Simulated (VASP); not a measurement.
# GaPt3 in VASP: single point with PBE

Aim: the single point of GaPt3 with PBE.

Program: VASP 6.6.1. These are calculated values, not measurements. Logs are shortened: lines on timing, memory, paths and dates and some standing lists are left out, and cuts for length are marked.

**1. The cell of the first run**

The typed cell holds 8 atoms: a = 5.598 Å, b = 5.598 Å, c = 5.545 Å, α = 60.31°, β = 60.31°, γ = 59.38°.

**2. Single point, PBE**

INCAR

```
SYSTEM = GaPt3
PREC     = Accurate       ! precision mode
ENCUT    = 520            ! plane-wave cutoff, eV
EDIFF    = 1E-7           ! SCF threshold, eV
ISMEAR   = 0              ! smearing method
SIGMA    = 0.1            ! smearing width, eV
LREAL    = .FALSE.        ! projectors in reciprocal space
LASPH    = .TRUE.         ! aspherical terms in the spheres
NELM     = 100            ! most SCF steps
ALGO     = Fast           ! electronic algorithm
ISIF     = 2              ! what is computed and relaxed
LWAVE    = .FALSE.        ! write WAVECAR
LCHARG   = .FALSE.        ! write CHGCAR
GGA      = PE             ! functional
NBANDS   = 53             ! bands
```

KPOINTS

```
regular mesh
0
G
  8 8 8
  0 0 0
```

POSCAR

```
GaPt3
1.0
    0.0000000000      3.9213025640      3.9953004286
    3.9211133597      0.0000000000      3.9953004286
    3.9211133597      3.9213025640      0.0000000000
Ga Pt
2 6
Direct
    0.7500197470      0.7500197470      0.2499802530
    0.2499802530      0.2499802530      0.7500197470
    0.7907085567      0.2092914433      0.7907085567
    0.2907193750      0.7092806250      0.7092806250
    0.7092806250      0.2907193750      0.2907193750
    0.2092914433      0.7907085567      0.2092914433
    0.2500000000      0.2500000000      0.2500000000
    0.7500000000      0.7500000000      0.7500000000
```

Potentials or basis: VASP PAW PBE potentials, release 64 (Ga_d, Pt).

Launch:

```console
cat potpaw_PBE.64/Ga_d/POTCAR potpaw_PBE.64/Pt/POTCAR > POTCAR
mpirun -np 1 vasp_std > vasp.out
```

OUTCAR:

```text
SYSTEM = GaPt3
   PREC = Accurate
   ENCUT = 520
   EDIFF = 1E-7
   ISMEAR = 0
   LREAL = .FALSE.
   LASPH = .TRUE.
   NELM = 100
   ISIF = 2
   GGA = PE

 ion  position               nearest neighbor table
   1  0.750  0.750  0.250-   3 2.59   6 2.59   5 2.59   4 2.59   8 2.77   8 2.77   7 2.77   7 2.77
                             4 3.03   5 3.03   6 3.03   3 3.03
   2  0.250  0.250  0.750-   3 2.59   6 2.59   5 2.59   4 2.59   8 2.77   8 2.77   7 2.77   7 2.77
                             4 3.03   5 3.03   3 3.03   6 3.03
   3  0.791  0.209  0.791-   1 2.59   2 2.59   4 2.81   5 2.81   4 2.81   5 2.81   8 2.82   7 2.82
                             7 2.82   8 2.82   2 3.03   1 3.03   6 3.28
   4  0.291  0.709  0.709-   1 2.59   2 2.59   3 2.81   6 2.81   6 2.81   3 2.81   7 2.82   8 2.82
                             7 2.82   8 2.82   1 3.03   2 3.03   5 3.28
   5  0.709  0.291  0.291-   1 2.59   2 2.59   3 2.81   6 2.81   6 2.81   3 2.81   8 2.82   7 2.82
                             8 2.82   7 2.82   1 3.03   2 3.03   4 3.28
   6  0.209  0.791  0.209-   1 2.59   2 2.59   4 2.81   5 2.81   4 2.81   5 2.81   8 2.82   7 2.82
                             7 2.82   8 2.82   1 3.03   2 3.03   3 3.28
   7  0.250  0.250  0.250-   1 2.77   1 2.77   2 2.77   2 2.77   3 2.82   6 2.82   6 2.82   3 2.82
                             4 2.82   4 2.82   5 2.82   5 2.82
   8  0.750  0.750  0.750-   1 2.77   1 2.77   2 2.77   2 2.77   3 2.82   6 2.82   6 2.82   3 2.82
                             5 2.82   4 2.82   5 2.82   4 2.82

  LATTYP: Found a face centered orthorhombic cell.
 ALAT       =     7.8422267194
 B/A-ratio  =     1.0000482527
 C/A-ratio  =     1.0189198990

  Lattice vectors:

 A1 = (   0.0000000000,   3.9213025640,   3.9953004286)
 A2 = (   3.9211133597,   0.0000000000,   3.9953004286)
 A3 = (   3.9211133597,   3.9213025640,   0.0000000000)

Analysis of symmetry for initial positions (statically):
=====================================================================
 Subroutine PRICEL returns:
 Original cell was already a primitive cell.

 Routine SETGRP: Setting up the symmetry group for a
 face centered orthorhombic supercell.

 Subroutine GETGRP returns: Found  8 space group operations
 (whereof  8 operations were pure point group operations)
 out of a pool of  8 trial point group operations.

The static configuration has the point symmetry D_2h.

Analysis of symmetry for dynamics (positions and initial velocities):
=====================================================================
 Subroutine PRICEL returns:
 Original cell was already a primitive cell.

[... 122 lines left out ...]
   NSW    =      0    number of steps for IOM
   IBRION =     -1    ionic relax: 0-MD 1-quasi-New 2-CG
   NFREE  =      0    steps in history (QN), initial steepest desc. (CG)
   ISIF   =      2    stress and relaxation
   ISYM   =      2    0-nonsym 1-usesym 2-fastsym
   POTIM  = 0.5000    time-step for ionic-motion
   TEBEG  =    0.0;   TEEND  =   0.0 temperature during run
   PSTRESS=    0.0 pullay stress
   NELECT =      86.0000    total number of electrons
   NUPDOWN=      -1.0000    fix difference up-down
   EMIN   =  10.00;   EMAX   =-10.00  energy-range for DOS
   EFERMI =   0.00;   METHOD = LEGACY
   ISMEAR =     0;   SIGMA  =   0.10  broadening in eV -4-tet -1-fermi 0-gaus
   EFERMI_NEDOS =   21; number of points for ismear=-14 and -15
   IALGO  =     68    algorithm
   IMIX   =      4    mixing-type and parameters
     AMIX     =   0.40;   BMIX     =  1.00
     AMIX_MAG =   1.60;   BMIX_MAG =  1.00
  volume/ion in A,a.u.               =      15.36       103.64
  Fermi-wavevector in a.u.,A,eV,Ry     =   1.453565  2.746840 28.747103  2.112852
  Thomas-Fermi vector in A             =   2.570817
   LORBIT       =      0    0 simple, 1 ext, 2 COOP (PROOUT), +10 PAW based schemes
   GGA     = PE    functional components
   LHFCALC =     F    Hartree Fock is set to
   AEXX    =    0.0000 exact exchange contribution
   IVDW    =     0    specifies the selected vdW correction
   LEPSILON=     F    determine dielectric tensor
   LRPA    =     F    only Hartree local field effects (RPA)
 non-spin polarized calculation
 RMM-DIIS sequential band-by-band and
 Gauss-broadening in eV      SIGMA  =   0.10
  energy-cutoff  :      520.00
  volume of cell :      122.86
 maximum number of plane-waves:      3331
 NGX is ok and might be reduce to    42
   NGX = 21   NGY = 21   NGZ = 21

 number of electron      86.0000002 magnetization

 Free energy of the ion-electron system (eV)
  ---------------------------------------------------
  ext. energy  EPLUGINS =         0.00000000
  ---------------------------------------------------
  free energy    TOTEN  =       -45.95320997 eV

  energy without entropy =      -45.93358590  energy(sigma->0) =      -45.94339794

 E-fermi :   9.8316     XC(G=0): -13.0540

 val. band max:        9.8013741186   @ k =   0.5000   0.2500   0.0000
 cond. band min:       9.8315515145   @ k =   0.2500   0.1250   0.0000
 fundamental gap:      0.0301773958
 Fermi energy:         9.8315502531

 k-point     1 :       0.0000    0.0000    0.0000
  band No.  band energies     occupation
      1      -4.8571      2.00000
      2      -4.8513      2.00000
      3      -4.8468      2.00000
      4      -4.8468      2.00000
      5      -4.8426      2.00000
      6      -4.8345      2.00000
[... 1333 lines left out ...]
     52      15.5693      0.00000
     53      16.7252      0.00000

 [... further k-points ...]
[... 5 lines left out ...]
  --------------------------------------------------------------------------------------
  -------------------------------------------------------------------------------------
  Total       -0.1332804     -0.1331712     -0.0924947     -0.0000000      0.0000000      0.0000000
  in kB       -1.7380320     -1.7366082     -1.2061690     -0.0000000      0.0000000      0.0000000
  external PRESSURE =      -1.5602697 kB  Pullay stress =       0.0000000 kB

 VOLUME and BASIS-vectors are now :
 -----------------------------------------------------------------------------
  energy-cutoff  :      520.00
  volume of cell :      122.86
      direct lattice vectors                 reciprocal lattice vectors
     0.000000000  3.921302564  3.995300429    -0.127514804  0.127508651  0.125147034
     3.921113360  0.000000000  3.995300429     0.127514804 -0.127508651  0.125147034
     3.921113360  3.921302564  0.000000000     0.127514804  0.127508651 -0.125147034

 POSITION                                       TOTAL-FORCE (eV/Angst)
 -----------------------------------------------------------------------------------
      3.92111      3.92130      5.99311        -0.000000     -0.000000     -0.000660
      3.92111      3.92130      1.99749        -0.000000     -0.000000      0.000660
      3.92111      6.20121      3.99530        -0.000000     -0.012258      0.000000
      5.56234      3.92130      3.99530         0.012063     -0.000000      0.000000
      2.27989      3.92130      3.99530        -0.012063     -0.000000      0.000000
      3.92111      1.64139      3.99530        -0.000000      0.012258      0.000000
      1.96056      1.96065      1.99765        -0.000000     -0.000000      0.000000
      5.88167      5.88195      5.99295        -0.000000     -0.000000     -0.000000
 -----------------------------------------------------------------------------------
    total drift:                               -0.000000     -0.000000      0.000000

  FREE ENERGIE OF THE ION-ELECTRON SYSTEM (eV)
  ---------------------------------------------------
  free  energy   TOTEN  =       -45.9532099715 eV

  energy  without entropy=      -45.9335858995  energy(sigma->0) =      -45.94339794
```

OSZICAR:

```text
N       E                     dE             d eps       ncg     rms          rms(c)
DAV:   1     0.920803090832E+03    0.92080E+03   -0.39434E+04 11665   0.237E+03
DAV:   2     0.891518499374E+02   -0.83165E+03   -0.78878E+03 10846   0.672E+02
DAV:   3    -0.407162082810E+02   -0.12987E+03   -0.12177E+03 11405   0.175E+02
[... 10 lines left out ...]
RMM:  14    -0.459532089988E+02    0.37488E-05   -0.42783E-05 17056   0.295E-02    0.412E-03
RMM:  15    -0.459532096340E+02   -0.63520E-06   -0.11515E-05 18091   0.126E-02    0.466E-03
RMM:  16    -0.459532096438E+02   -0.98007E-08   -0.25432E-06 16362   0.642E-03    0.285E-03
RMM:  17    -0.459532098663E+02   -0.22255E-06   -0.99510E-07 12955   0.384E-03    0.656E-04
RMM:  18    -0.459532100015E+02   -0.13513E-06   -0.30834E-07  9068   0.262E-03    0.923E-04
RMM:  19    -0.459532099715E+02    0.29928E-07   -0.11407E-07  7772   0.174E-03
   1 F= -.45953210E+02 E0= -.45943398E+02  d E =-.196241E-01
```

Run time: 10 min. Hardware: 1 thread of Intel Xeon 6975P-C (Granite Rapids), shared host; peak memory 0.59 GiB.

Results:

```
Free energy            : -45.9532 eV
Pressure               : -0.2 GPa
Largest force          : 0.012 eV/Å
Band gap on the k mesh : zero (bands 43 and 44 overlap by 1.13 eV)
```

Forces in eV/Å, atoms in the order of the input:
```
Ga   0.000  0.000 -0.001
Ga   0.000  0.000  0.001
Pt   0.000 -0.012  0.000
Pt   0.012  0.000  0.000
Pt  -0.012  0.000  0.000
Pt   0.000  0.012  0.000
Pt   0.000  0.000  0.000
Pt   0.000  0.000  0.000
```

Caveat: spin-orbit coupling is left out, which moves the levels of the heavy elements.

The gap in the log of VASP goes by the Fermi energy; the results here count the filled bands.